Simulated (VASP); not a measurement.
Ca3PbO, 5 atoms in the cell. Symmetry: Pm-3m, No. 221, cubic system. Conventional cell: a = 4.847 Å, b = 4.847 Å, c = 4.847 Å, α = 90.00°, β = 90.00°, γ = 90.00°. Pb (site symmetry m-3m) has 12 Ca at 3.43 Å as nearest neighbours. Ca (site symmetry 4/mmm) has 2 O at 2.42 Å as nearest neighbours. Around O (site symmetry m-3m) lie 6 Ca at 2.42 Å. 

* Program: VASP 6.6.1
* Task: single point
* Functional: PBE
* Potentials or basis: VASP PAW PBE potentials, release 64 (Pb_d, Ca_sv, O)
* Cutoff: 520 eV
* k mesh: 6 × 6 × 6
* Occupations: gaussian, width 0.012 eV
* Spin: no spin polarisation
* Further INCAR settings: ALGO = Normal; EDIFF = 1e-06

Potentials or basis: VASP PAW PBE potentials, release 64 (Pb_d, Ca_sv, O).

Command:

```bash
$ cat potpaw_PBE.64/Pb_d/POTCAR potpaw_PBE.64/Ca_sv/POTCAR potpaw_PBE.64/O/POTCAR > POTCAR
$ mpirun -np 1 vasp_std > vasp.out
```

Hardware: 1 thread of Intel(R) Xeon(R) 6975P-C (Granite Rapids), with other jobs on the host.

Task: Estimate the wall time of this run.

Result: It took 25 s on 1 thread of Intel(R) Xeon(R) 6975P-C (Granite Rapids), with other jobs on the host, peak memory 0.23 GiB. Counts: scf iterations 14, k points 20.
